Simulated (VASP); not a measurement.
# SiGe (P6_3mc) in VASP: notebook

Runs on SiGe. Level: PBE. Tasks: single point.

All numbers are computed with VASP 6.6.1; they aren't measurements. Logs are shortened: lines on timing, memory, paths and dates and some standing lists are left out, and cuts for length are marked.

## (1) Starting point

The structure is hexagonal, space group P6_3mc (No. 186). Conventional cell: a = 3.904 Å, b = 3.904 Å, c = 6.451 Å, α = 90.00°, β = 90.00°, γ = 120.00°. Ge (site symmetry 3m) has 4 Si at 2.40 to 2.41 Å as nearest neighbours. Si (site symmetry 3m) is surrounded by 4 Ge at 2.40 to 2.41 Å.

The cell comes from a database or a generator and needn't be the stable form of this composition.

## (2) Single point, PBE

Input file INCAR:

```
  PREC = Accurate
  ENCUT = 400
  EDIFF = 1E-6
  ISMEAR = 1
  SIGMA = 0.15
  LREAL = False
  LASPH = True
  NELM = 100
  ALGO = Normal
  ISIF = 2
  LWAVE = False
  LCHARG = False
  GGA = PE
  NBANDS = 26
  ADDGRID = False
```

Input file KPOINTS:

```
Automatic mesh
0
Gamma
  12 12 7
```

Input file POSCAR:

```
SiGe
1.0
    3.9044512986      0.0000000000      0.0000000000
   -1.9522256493      3.3813540124      0.0000000000
    0.0000000000      0.0000000000      6.4507830000
Ge Si
2 2
Direct
    0.3333333333      0.6666666667      0.0003920000
    0.6666666667      0.3333333333      0.5003920000
    0.3333333333      0.6666666667      0.3746070000
    0.6666666667      0.3333333333      0.8746070000
```

Potentials or basis: VASP PAW PBE potentials, release 64 (Ge_d, Si).

On the command line:

```sh
$ cat potpaw_PBE.64/Ge_d/POTCAR potpaw_PBE.64/Si/POTCAR > POTCAR
$ mpirun -np 1 vasp_std > vasp.out
```

OUTCAR:

```text
PREC = Accurate
   ENCUT = 400
   EDIFF = 1E-6
   ISMEAR = 1
   LREAL = False
   LASPH = True
   NELM = 100
   ISIF = 2
   GGA = PE

 Found     76 irreducible k-points:

 Following reciprocal coordinates:
            Coordinates               Weight
  0.000000  0.000000  0.000000      1.000000
  0.083333 -0.000000  0.000000      6.000000
  0.166667 -0.000000  0.000000      6.000000
  0.250000 -0.000000  0.000000      6.000000
  0.333333 -0.000000  0.000000      6.000000
  0.416667 -0.000000  0.000000      6.000000
   k-points           NKPTS =     76   k-points in BZ     NKDIM =     76   number of bands    NBANDS=     26
   number of dos      NEDOS =    301   number of ions     NIONS =      4
   total plane-waves  NPLWV =  32928
   dimension x,y,z NGX =    28 NGY =   28 NGZ =   42
   dimension x,y,z NGXF=    56 NGYF=   56 NGZF=   84
   ions per type =               2   2
   NGX,Y,Z   is equivalent  to a cutoff of  11.92, 11.92, 10.82 a.u.
   NGXF,Y,Z  is equivalent  to a cutoff of  23.84, 23.84, 21.65 a.u.
 SYSTEM =  unknown system
   PREC   = accura    normal or accurate (medium, high low for compatibility)
   ISTART =      0    job   : 0-new  1-cont  2-samecut
   ICHARG =      2    charge: 1-file 2-atom 10-const
   ISPIN  =      1    spin polarized calculation?
   LNONCOLLINEAR =      F non collinear calculations
   LSORBIT =      F    spin-orbit coupling
   LASPH  =      T    aspherical Exc in radial PAW
   ENCUT  =  400.0 eV  29.40 Ry    5.42 a.u.   6.37  6.37 10.52*2*pi/ulx,y,z
   NELM   =    100;   NELMIN=  2; NELMDL= -5     # of ELM steps
   EDIFF  = 0.1E-05   stopping-criterion for ELM
   LREAL  =      F    real-space projection
   EDIFFG = 0.1E-04   stopping-criterion for IOM
   NSW    =      0    number of steps for IOM
   IBRION =     -1    ionic relax: 0-MD 1-quasi-New 2-CG
   NFREE  =      0    steps in history (QN), initial steepest desc. (CG)
   ISIF   =      2    stress and relaxation
   ISYM   =      2    0-nonsym 1-usesym 2-fastsym
   POTIM  = 0.5000    time-step for ionic-motion
   TEBEG  =    0.0;   TEEND  =   0.0 temperature during run
   PSTRESS=    0.0 pullay stress
   NELECT =      36.0000    total number of electrons
   NUPDOWN=      -1.0000    fix difference up-down
   EMIN   =  10.00;   EMAX   =-10.00  energy-range for DOS
   EFERMI =   0.00;   METHOD = LEGACY
   ISMEAR =     1;   SIGMA  =   0.15  broadening in eV -4-tet -1-fermi 0-gaus
   EFERMI_NEDOS =   21; number of points for ismear=-14 and -15
   IALGO  =     38    algorithm
   IMIX   =      4    mixing-type and parameters
     AMIX     =   0.40;   BMIX     =  1.00
     AMIX_MAG =   1.60;   BMIX_MAG =  1.00
  volume/ion in A,a.u.               =      21.29       143.68
  Fermi-wavevector in a.u.,A,eV,Ry     =   1.228631  2.321775 20.538443  1.509533
  Thomas-Fermi vector in A             =   2.363549
   LORBIT       =      0    0 simple, 1 ext, 2 COOP (PROOUT), +10 PAW based schemes
   GGA     = PE    functional components
   LHFCALC =     F    Hartree Fock is set to
   AEXX    =    0.0000 exact exchange contribution
   IVDW    =     0    specifies the selected vdW correction
   LEPSILON=     F    determine dielectric tensor
   LRPA    =     F    only Hartree local field effects (RPA)
 non-spin polarized calculation
 Methfessel and Paxton  Order N= 1 SIGMA  =   0.15
  energy-cutoff  :      400.00
  volume of cell :       85.17
 maximum number of plane-waves:      1574
 NGX is ok and might be reduce to    28
   NGX = 13   NGY = 13   NGZ = 21

 number of electron      35.9999982 magnetization

 Free energy of the ion-electron system (eV)
  ---------------------------------------------------
  ext. energy  EPLUGINS =         0.00000000
  ---------------------------------------------------
  free energy    TOTEN  =       -19.71668720 eV

  energy without entropy =      -19.71683700  energy(sigma->0) =      -19.71673714

 E-fermi :   5.6721     XC(G=0):  -9.6915

 val. band max:        5.6053800308   @ k =   0.0000   0.0000   0.0000
 cond. band min:       6.0614162596   @ k =   0.5000  -0.0000   0.0000
 fundamental gap:      0.4560362288
 Fermi energy:         5.6721289418

 k-point     1 :       0.0000    0.0000    0.0000
  band No.  band energies     occupation
      1     -18.9477      2.00000
      2     -18.9476      2.00000
      3     -18.9445      2.00000
      4     -18.9445      2.00000
      5     -18.9416      2.00000
      6     -18.9416      2.00000
[... 18 lines left out ...]
     25       9.9094      0.00000
     26      12.1977      0.00000

 k-point     2 :       0.0833   -0.0000    0.0000
  band No.  band energies     occupation
      1     -18.9478      2.00000
      2     -18.9475      2.00000
      3     -18.9448      2.00000
      4     -18.9442      2.00000
      5     -18.9415      2.00000
      6     -18.9412      2.00000
[... 18 lines left out ...]
     25      10.2210      0.00000
     26      11.5972      0.00000

 k-point     3 :       0.1667   -0.0000    0.0000
  band No.  band energies     occupation
      1     -18.9484      2.00000
      2     -18.9466      2.00000
      3     -18.9450      2.00000
      4     -18.9432      2.00000
      5     -18.9408      2.00000
      6     -18.9401      2.00000
[... 18 lines left out ...]
     25      10.8285      0.00000
     26      11.0352      0.00000

 k-point     4 :       0.2500   -0.0000    0.0000
  band No.  band energies     occupation
      1     -18.9493      2.00000
      2     -18.9458      2.00000
      3     -18.9448      2.00000
      4     -18.9420      2.00000
      5     -18.9394      2.00000
      6     -18.9384      2.00000
[... 18 lines left out ...]
     25      12.1381      0.00000
     26      12.1442      0.00000

 k-point     5 :       0.3333   -0.0000    0.0000
  band No.  band energies     occupation
      1     -18.9505      2.00000
      2     -18.9463      2.00000
      3     -18.9435      2.00000
      4     -18.9411      2.00000
      5     -18.9379      2.00000
      6     -18.9369      2.00000
[... 18 lines left out ...]
     25      12.2731      0.00000
     26      13.0242      0.00000

 k-point     6 :       0.4167   -0.0000    0.0000
  band No.  band energies     occupation
      1     -18.9513      2.00000
      2     -18.9468      2.00000
      3     -18.9425      2.00000
      4     -18.9405      2.00000
      5     -18.9368      2.00000
      6     -18.9358      2.00000
[... 18 lines left out ...]
     25      12.4721      0.00000
     26      13.6829      0.00000

 [... further k-points ...]

------------------------ aborting loop because EDIFF is reached ----------------------------------------

  FORCE on cell =-STRESS in cart. coord.  units (eV):
  Direction    XX          YY          ZZ          XY          YZ          ZX
  --------------------------------------------------------------------------------------
  -------------------------------------------------------------------------------------
  Total        1.0922960      1.0922960      1.0518967      0.0000000     -0.0000000      0.0000000
  in kB       20.5488651     20.5488651     19.7888514      0.0000000     -0.0000000      0.0000000
  external PRESSURE =      20.2955272 kB  Pullay stress =       0.0000000 kB

 VOLUME and BASIS-vectors are now :
 -----------------------------------------------------------------------------
  energy-cutoff  :      400.00
  volume of cell :       85.17
      direct lattice vectors                 reciprocal lattice vectors
     3.904451299  0.000000000  0.000000000     0.256117934  0.147869758  0.000000000
    -1.952225649  3.381354012  0.000000000     0.000000000  0.295739516  0.000000000
     0.000000000  0.000000000  6.450783000     0.000000000  0.000000000  0.155019941

 POSITION                                       TOTAL-FORCE (eV/Angst)
 -----------------------------------------------------------------------------------
     -0.00000      2.25424      0.00253         0.000000     -0.000000      0.015676
      1.95223      1.12712      3.22792         0.000000      0.000000      0.015676
     -0.00000      2.25424      2.41651        -0.000000      0.000000     -0.015676
      1.95223      1.12712      5.64190        -0.000000     -0.000000     -0.015676
 -----------------------------------------------------------------------------------
    total drift:                               -0.000000     -0.000000      0.001196

  FREE ENERGIE OF THE ION-ELECTRON SYSTEM (eV)
  ---------------------------------------------------
  free  energy   TOTEN  =       -19.7166872041 eV

  energy  without entropy=      -19.7168369986  energy(sigma->0) =      -19.71673714
```

Run time: 54 s. Hardware: 1 thread of AMD EPYC 9R45 (Zen 5), shared host; peak memory 0.2 GiB.

These settings aren't checked as converged: the numbers below hold their error.

What came out:

* Free energy: -19.7167 eV
* Pressure: 2.0 GPa
* Largest force: 0.016 eV/Å
* Band gap on the k mesh: 0.46 eV, indirect (least direct gap 0.47 eV)

Caveat: an odd mesh through Γ misses points on the zone boundary, where band edges often lie.

## (3) Single point, PBE

INCAR: that of step 2 with these lines changed.

```diff
@@ -1,3 +1,3 @@
   PREC = Accurate
-  ENCUT = 400
+  ENCUT = 650
   EDIFF = 1E-6
```

Input file KPOINTS:

```
Automatic mesh
0
Gamma
  10 10 6
```

POSCAR is that of step 2.

Potentials or basis: VASP PAW PBE potentials, release 64 (Ge_d, Si).

On the command line:

```sh
$ cat potpaw_PBE.64/Ge_d/POTCAR potpaw_PBE.64/Si/POTCAR > POTCAR
$ mpirun -np 1 vasp_std > vasp.out
```

Wall time 70 s (1 thread of AMD EPYC 9R45 (Zen 5), shared host); peak memory 0.28 GiB.

These settings aren't checked as converged: the numbers below hold their error.

What came out:

```
Free energy            : -19.7153 eV
Pressure               : 2.2 GPa
Largest force          : 0.016 eV/Å
Band gap on the k mesh : 0.46 eV, indirect (least direct gap 0.47 eV)
```
